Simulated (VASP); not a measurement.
**BiRh: cell size and functional**

Aim: relax BiRh at several levels of theory and compare the cells. The starting structure is a measured crystal structure from the Crystallography Open Database. The first relaxation on each setting starts from this cell expanded by 3 % in volume.

Program: VASP 6.6.1. Level of theory: Kohn-Sham DFT with plane waves and PAW; PBEsol, LDA, PBE, PBEsol + D3(BJ), r2SCAN and r2SCAN + rVV10. Results are calculated unless marked as measured.

**1. The starting structure**

The structure is hexagonal, space group P6_3/mmc (No. 194). Conventional cell: a = 4.094 Å, b = 4.094 Å, c = 5.663 Å, α = 90.00°, β = 90.00°, γ = 120.00°. Nearest to Bi lie 6 Rh at 2.76 Å. Nearest to Rh lie 6 Bi at 2.76 Å and 2 Rh at 2.83 Å. Farther neighbours are not listed.

**2. Relaxation with PBEsol**

PBEsol restores the gradient expansion of exchange and is tuned for the cells of solids. This run starts from the cell of an earlier relaxation, which isn't shown; the restart sets up the plane waves anew.

INCAR

```
SYSTEM = BiRh
PREC = Accurate
ENCUT = 450
EDIFF = 1E-06
NELM = 100
ISMEAR = 1
SIGMA = 0.15
LREAL = .FALSE.
ALGO = Normal
GGA = PS
NBANDS = 37
LASPH = .TRUE.
LORBIT = 11
LWAVE = .FALSE.
LCHARG = .FALSE.
KPAR = 8
IBRION = 2
NSW = 50
ISIF = 3
EDIFFG = -0.006
```

POSCAR

```
BiRh
1.0
    4.1110673664      0.0000000000      0.0000000000
   -2.0555336832      3.5602887760      0.0000000000
    0.0000000000      0.0000000000      5.6395393835
Bi Rh
2 2
Direct
    0.6666666667      0.3333333333      0.7500000000
    0.3333333333      0.6666666667      0.2500000000
    0.0000000000      0.0000000000      0.5000000000
    0.0000000000      0.0000000000      0.0000000000
```

KPOINTS

```
Automatic mesh
0
Gamma
12 12 6
0 0 0
```

Potentials, in the order of the species: Bi_d and Rh_pv (PBE family, release 64).

Run with:

```console
mpirun -np 8 vasp_std
```

The log of the run:

```text
[banner, memory and clock lines left out]
running    8 mpi-ranks, on    1 nodes
 distrk:  each k-point on    1 cores,    8 groups
 distr:  one band on    1 cores,    1 groups

 POSCAR found type information on POSCAR BiRh
 POSCAR found :  2 types and       4 ions
|                                                                             |
|           W    W    AA    RRRRR   N    N  II  N    N   GGGG   !!!           |
|           W    W   A  A   R    R  NN   N  II  NN   N  G    G  !!!           |
|           W    W  A    A  R    R  N N  N  II  N N  N  G       !!!           |
|           W WW W  AAAAAA  RRRRR   N  N N  II  N  N N  G  GGG   !            |
|           WW  WW  A    A  R   R   N   NN  II  N   NN  G    G                |
|           W    W  A    A  R    R  N    N  II  N    N   GGGG   !!!           |
|                                                                             |
|     For optimal performance we recommend to set                             |
|       NCORE = 2 up to number-of-cores-per-socket                            |
|     NCORE specifies how many cores store one orbital (NPAR=cpu/NCORE).      |
|     This setting can greatly improve the performance of VASP for DFT.       |
|     The default, NCORE=1 might be grossly inefficient on modern             |
|     multi-core architectures or massively parallel machines. Do your        |
|     Unfortunately you need to use the default for GW and RPA                |
|     calculations (for HF NCORE is supported but not extensively tested      |
|     yet).                                                                   |
|                                                                             |

|                                                                             |
|               ----> ADVICE to this user running VASP <----                  |
|                                                                             |
|     You enforced a specific xc type in the INCAR file but a different       |
|     [... a line on the potential file left out ...]
|     I HOPE YOU KNOW WHAT YOU ARE DOING!                                     |
|                                                                             |

 LDA part: xc-table for (Slater+PW92), standard interpolation
 POSCAR, INCAR and KPOINTS ok, starting setup
 FFT: planning ... GRIDC
 FFT: planning ... GRID_SOFT
 FFT: planning ... GRID
 WAVECAR not read
 entering main loop
       N       E                     dE             d eps       ncg     rms          rms(c)
DAV:   1     0.745226886107E+03    0.74523E+03   -0.31031E+04  5736   0.190E+03
DAV:   2     0.402823286499E+02   -0.70494E+03   -0.68881E+03  5749   0.579E+02
DAV:   3    -0.232261589574E+02   -0.63508E+02   -0.61132E+02  6225   0.181E+02
DAV:   4    -0.258350550555E+02   -0.26089E+01   -0.25879E+01  6444   0.375E+01
DAV:   5    -0.259478703670E+02   -0.11282E+00   -0.11279E+00  7586   0.781E+00    0.934E+00
DAV:   6    -0.256256604978E+02    0.32221E+00   -0.66150E-01  6346   0.688E+00    0.430E+00
DAV:   7    -0.255509288194E+02    0.74732E-01   -0.25996E-01  6938   0.416E+00    0.223E+00
DAV:   8    -0.255255530282E+02    0.25376E-01   -0.12164E-01  6461   0.245E+00    0.317E-01
DAV:   9    -0.255242560228E+02    0.12970E-02   -0.11266E-02  6762   0.104E+00    0.662E-02
DAV:  10    -0.255241891683E+02    0.66855E-04   -0.44631E-04  6894   0.223E-01    0.307E-02
DAV:  11    -0.255242010424E+02   -0.11874E-04   -0.49189E-05  7202   0.476E-02    0.631E-03
DAV:  12    -0.255242002756E+02    0.76680E-06   -0.66249E-06  6094   0.214E-02
   1 F= -.25524200E+02 E0= -.25523272E+02  d E =-.255242E+02
 curvature:   0.00 expect dE= 0.000E+00 dE for cont linesearch  0.000E+00
 trial: gam= 0.00000 g(F)=  0.207E-47 g(S)=  0.130E-05 ort = 0.000E+00 (trialstep = 0.100E+01)
 search vector abs. value=  0.130E-05
 reached required accuracy - stopping structural energy minimisation
```

Wall time 27 s (8 MPI ranks of Intel Xeon Platinum 8488C (Sapphire Rapids), shared host); peak memory 2.3 GiB.

Lines that name or quote the potential files are left out of all logs, and their timing lines are given in words.

Parts of OUTCAR (step 2):

```text
ion  position               nearest neighbor table
   1  0.667  0.333  0.750-   3 2.76   4 2.76   3 2.76   4 2.76   3 2.76   4 2.76   2 3.69   2 3.69
                             2 3.69   2 3.69   2 3.69   2 3.69
   2  0.333  0.667  0.250-   3 2.76   4 2.76   3 2.76   4 2.76   3 2.76   4 2.76   1 3.69   1 3.69
                             1 3.69   1 3.69   1 3.69   1 3.69
   3  0.000  0.000  0.500-   1 2.76   2 2.76   1 2.76   2 2.76   1 2.76   2 2.76   4 2.82   4 2.82

  LATTYP: Found a hexagonal cell.
 ALAT       =     4.1110673664
 C/A-ratio  =     1.3717944468

 Subroutine GETGRP returns: Found 24 space group operations
 (whereof 12 operations were pure point group operations)

The static configuration has the point symmetry D_3d.
 The point group associated with its full space group is D_6h.

 Found     76 irreducible k-points:

   k-points           NKPTS =     76   k-points in BZ     NKDIM =     76   number of bands    NBANDS=     37

   dimension x,y,z NGX =    28 NGY =   28 NGZ =   40
   dimension x,y,z NGXF=    56 NGYF=   56 NGZF=   80

   ENCUT  =  450.0 eV  33.07 Ry    5.75 a.u.   7.11  7.11  9.75*2*pi/ulx,y,z

   NELECT =      60.0000    total number of electrons

 k-points in reciprocal lattice and weights: Automatic mesh
   0.00000000  0.00000000  0.00000000       0.001
   0.08333333  0.00000000  0.00000000       0.007
   0.16666667  0.00000000  0.00000000       0.007
   0.25000000  0.00000000  0.00000000       0.007
   0.33333333  0.00000000  0.00000000       0.007
   0.41666667  0.00000000  0.00000000       0.007
   0.50000000  0.00000000  0.00000000       0.003
   0.08333333  0.08333333  0.00000000       0.007
   0.16666667  0.08333333  0.00000000       0.014
[...]
0.33333333  0.25000000  0.50000000       0.014
   0.33333333  0.33333333  0.50000000       0.002

 average (electrostatic) potential at core
       1-100.8675       2-100.8675       3 -71.9468       4 -71.9468

 E-fermi :   9.8006

 k-point     1 :       0.0000    0.0000    0.0000
  band No.  band energies     occupation
    ...
     24       7.0557      2.00000
     25       7.7707      2.00000
     26       7.7707      2.00000
     27       8.8101      2.00000
     28       8.8101      2.00000
     29      11.0641     -0.00000
     30      11.0641     -0.00000
     31      11.1805     -0.00000
     32      13.0746      0.00000
     33      13.1045      0.00000
    ...

 k-point     2 :       0.0833    0.0000    0.0000
  band No.  band energies     occupation
    ...
     24       7.0103      2.00000
     25       7.6649      2.00000
     26       7.7944      2.00000
     27       8.7926      2.00000
     28       8.8129      2.00000
     29      10.4398     -0.00000
     30      10.9189     -0.00000
     31      11.1316     -0.00000
     32      12.7270     -0.00000
     33      13.1949      0.00000
    ...

 k-point     3 :       0.1667    0.0000    0.0000
  band No.  band energies     occupation
    ...
     25       7.3992      2.00000
     26       7.8601      2.00000
     27       8.7530      2.00000
     28       8.8213      2.00000
     29       9.4163      2.00175
     30      10.4858     -0.00000
     31      10.9678     -0.00000
     32      12.0528     -0.00000
     33      13.3249      0.00000
     34      14.2032      0.00000
    ...

  Total       -0.0005891     -0.0005891     -0.0103532     -0.0000000     -0.0000000     -0.0000000
  in kB       -0.0114346     -0.0114346     -0.2009560     -0.0000000     -0.0000000     -0.0000000
  external PRESSURE =      -0.0746084 kB  Pullay stress =       0.0000000 kB

  energy-cutoff  :      450.00
  volume of cell :       82.54
      direct lattice vectors                 reciprocal lattice vectors
     4.111067366  0.000000000  0.000000000     0.243245832  0.140438046  0.000000000
    -2.055533683  3.560288776  0.000000000     0.000000000  0.280876093  0.000000000
     0.000000000  0.000000000  5.639539383     0.000000000  0.000000000  0.177319446

 POSITION                                       TOTAL-FORCE (eV/Angst)
 -----------------------------------------------------------------------------------
      2.05553      1.18676      4.22965         0.000000     -0.000000      0.000000
     -0.00000      2.37353      1.40988        -0.000000      0.000000      0.000000
      0.00000      0.00000      2.81977        -0.000000      0.000000      0.000000
      0.00000      0.00000      0.00000         0.000000      0.000000      0.000000
 -----------------------------------------------------------------------------------
    total drift:                                0.000000     -0.000000      0.000000

  FREE ENERGIE OF THE ION-ELECTRON SYSTEM (eV)
  ---------------------------------------------------
  free  energy   TOTEN  =       -25.5242002756 eV

  energy  without entropy=      -25.5214146587  energy(sigma->0) =      -25.52327174

 reached required accuracy - stopping structural energy minimisation

 total charge
# of ion       s       p       d       tot
------------------------------------------
    1        1.441   1.447   9.982  12.869
    2        1.441   1.447   9.982  12.869
    3        0.341   6.209   7.354  13.904
    4        0.341   6.209   7.354  13.904
--------------------------------------------------
tot          3.564  15.311  34.672  53.547

[... 3 further parts left out ...]
```

The PAW data sets were made with PBE, which is usual practice but a small mismatch for other functionals. The run keeps the 24 symmetry operations of its start, so it cannot find a distortion of lower symmetry.

With PBEsol the relaxed cell holds 20.636 Å³ an atom, +0.42 % against the measured cell, with a = 4.111 Å and c = 5.640 Å.

**3. Relaxation with LDA**

LDA, the lowest rung, knows the local density alone. This run starts from the cell of an earlier relaxation, which isn't shown; the restart sets up the plane waves anew.

Edit INCAR of step 2 so:

```diff
@@ -9,3 +9,3 @@
 ALGO = Normal
-GGA = PS
+GGA = CA
 NBANDS = 37
```

POSCAR

```
BiRh
1.0
    4.0813892027      0.0000000000      0.0000000000
   -2.0406946014      3.5345867323      0.0000000000
    0.0000000000      0.0000000000      5.6038276850
Bi Rh
2 2
Direct
    0.6666666667      0.3333333333      0.7500000000
    0.3333333333      0.6666666667      0.2500000000
    0.0000000000      0.0000000000      0.5000000000
    0.0000000000      0.0000000000      0.0000000000
```

KPOINTS is that of step 2.

The projector-augmented-wave data sets are Bi_d and Rh_pv (LDA family, release 64).

Run with:

```console
mpirun -np 8 vasp_std
```

The log of the run:

```text
[banner, memory and clock lines left out]
running    8 mpi-ranks, on    1 nodes
[...]
[... a notice as in an earlier step ...]

 LDA part: xc-table for (Slater(with rela. corr.)+CA(PZ))
 , standard interpolation
 POSCAR, INCAR and KPOINTS ok, starting setup
[...]
entering main loop
       N       E                     dE             d eps       ncg     rms          rms(c)
DAV:   1     0.747021638664E+03    0.74702E+03   -0.31193E+04  5792   0.192E+03
DAV:   2     0.393002328695E+02   -0.70772E+03   -0.69097E+03  5704   0.576E+02
DAV:   3    -0.249125263999E+02   -0.64213E+02   -0.61747E+02  6250   0.182E+02
DAV:   4    -0.275109360133E+02   -0.25984E+01   -0.25815E+01  6338   0.377E+01
[...]
DAV:  10    -0.271996404893E+02    0.39120E-04   -0.39473E-04  6885   0.206E-01    0.280E-02
DAV:  11    -0.271996392477E+02    0.12416E-05   -0.33806E-05  7660   0.445E-02    0.492E-03
DAV:  12    -0.271996394084E+02   -0.16073E-06   -0.27412E-06  4962   0.136E-02
   1 F= -.27199639E+02 E0= -.27198838E+02  d E =-.271996E+02
[...]
reached required accuracy - stopping structural energy minimisation
```

The job ended after 26 s (8 MPI ranks; peak memory 2.1 GiB).

OUTCAR, selected parts (step 3):

```text
  Total       -0.0160395     -0.0160395     -0.0157747      0.0000000      0.0000000      0.0000000
  in kB       -0.3178851     -0.3178851     -0.3126366      0.0000000      0.0000000      0.0000000
  external PRESSURE =      -0.3161356 kB  Pullay stress =       0.0000000 kB

 POSITION                                       TOTAL-FORCE (eV/Angst)
 -----------------------------------------------------------------------------------
      2.04069      1.17820      4.20287        -0.000000      0.000000      0.000000
     -0.00000      2.35639      1.40096         0.000000      0.000000      0.000000
      0.00000      0.00000      2.80191        -0.000000      0.000000      0.000000
      0.00000      0.00000      0.00000        -0.000000      0.000000      0.000000
 -----------------------------------------------------------------------------------
    total drift:                                0.000000     -0.000000      0.000000

  FREE ENERGIE OF THE ION-ELECTRON SYSTEM (eV)
  ---------------------------------------------------
  free  energy   TOTEN  =       -27.1996394084 eV

  energy  without entropy=      -27.1972361440  energy(sigma->0) =      -27.19883832

[... 2 parts as in an earlier step ...]

[... 2 further parts left out ...]
[key lines of the parts left out:]
E-fermi :  10.0715
```

With LDA the relaxed cell holds 20.210 Å³ an atom, -1.65 % against the measured cell, with a = 4.081 Å and c = 5.604 Å. That is -2.06 % from PBEsol.

**4. Relaxation with PBE**

PBE, the usual starting point, adds the gradient of the density. This run starts from the cell of an earlier relaxation, which isn't shown; the restart sets up the plane waves anew.

Edit INCAR of step 3 so:

```diff
@@ -9,3 +9,3 @@
 ALGO = Normal
-GGA = CA
+GGA = PE
 NBANDS = 37
```

POSCAR

```
BiRh
1.0
    4.1722401064      0.0000000000      0.0000000000
   -2.0861200532      3.6132659229      0.0000000000
    0.0000000000      0.0000000000      5.7290506559
Bi Rh
2 2
Direct
    0.6666666667      0.3333333333      0.7500000000
    0.3333333333      0.6666666667      0.2500000000
    0.0000000000      0.0000000000      0.5000000000
    0.0000000000      0.0000000000      0.0000000000
```

KPOINTS is that of step 3.

The projector-augmented-wave data sets are Bi_d and Rh_pv (PBE family, release 64).

Run with:

```console
mpirun -np 8 vasp_std
```

The log of the run:

```text
[banner, memory and clock lines left out]
running    8 mpi-ranks, on    1 nodes
[...]
[... a notice as in an earlier step ...]

 LDA part: xc-table for (Slater+PW92), standard interpolation
 POSCAR, INCAR and KPOINTS ok, starting setup
[...]
entering main loop
       N       E                     dE             d eps       ncg     rms          rms(c)
DAV:   1     0.744991375902E+03    0.74499E+03   -0.31152E+04  5728   0.188E+03
DAV:   2     0.438726584237E+02   -0.70112E+03   -0.68523E+03  5742   0.576E+02
DAV:   3    -0.203829561524E+02   -0.64256E+02   -0.61835E+02  6226   0.181E+02
DAV:   4    -0.230666713879E+02   -0.26837E+01   -0.26642E+01  6343   0.380E+01
[...]
DAV:  10    -0.228850913007E+02    0.11028E-05   -0.33721E-04  6798   0.182E-01    0.307E-02
DAV:  11    -0.228851329376E+02   -0.41637E-04   -0.50190E-05  7129   0.504E-02    0.706E-03
DAV:  12    -0.228851328442E+02    0.93438E-07   -0.28498E-06  5151   0.111E-02
   1 F= -.22885133E+02 E0= -.22883887E+02  d E =-.228851E+02
[...]
reached required accuracy - stopping structural energy minimisation
```

The job ended after 31 s (8 MPI ranks; peak memory 2.4 GiB).

OUTCAR, selected parts (step 4):

```text
  Total        0.0184399      0.0184399     -0.0124613      0.0000000      0.0000000      0.0000000
  in kB        0.3420720      0.3420720     -0.2311651      0.0000000      0.0000000      0.0000000
  external PRESSURE =       0.1509930 kB  Pullay stress =       0.0000000 kB

 POSITION                                       TOTAL-FORCE (eV/Angst)
 -----------------------------------------------------------------------------------
      2.08612      1.20442      4.29679         0.000000     -0.000000      0.000000
     -0.00000      2.40884      1.43226        -0.000000      0.000000      0.000000
      0.00000      0.00000      2.86453         0.000000      0.000000      0.000000
      0.00000      0.00000      0.00000         0.000000      0.000000      0.000000
 -----------------------------------------------------------------------------------
    total drift:                                0.000000     -0.000000      0.000000

  FREE ENERGIE OF THE ION-ELECTRON SYSTEM (eV)
  ---------------------------------------------------
  free  energy   TOTEN  =       -22.8851328442 eV

  energy  without entropy=      -22.8813941405  energy(sigma->0) =      -22.88388661

[... 2 parts as in an earlier step ...]

[... 2 further parts left out ...]
[key lines of the parts left out:]
E-fermi :   9.2963
```

With PBE the relaxed cell holds 21.592 Å³ an atom, +5.07 % against the measured cell, with a = 4.172 Å and c = 5.729 Å. That is +4.63 % from PBEsol.

(Continued in part 2 of 2.)

[Lines on the potential files, build, host, timing and source positions are cut from VASP's logs without a mark.]

[Logs are printed without paths, hosts, clocks, repeated set-up lines and the standing remarks that a program may print on its own settings, such as how far it seeks lower states.]

[Hosts, paths, dates, database ids (printed as entryN), source tags and the programs' standing remarks are cut or masked in the printed files.]
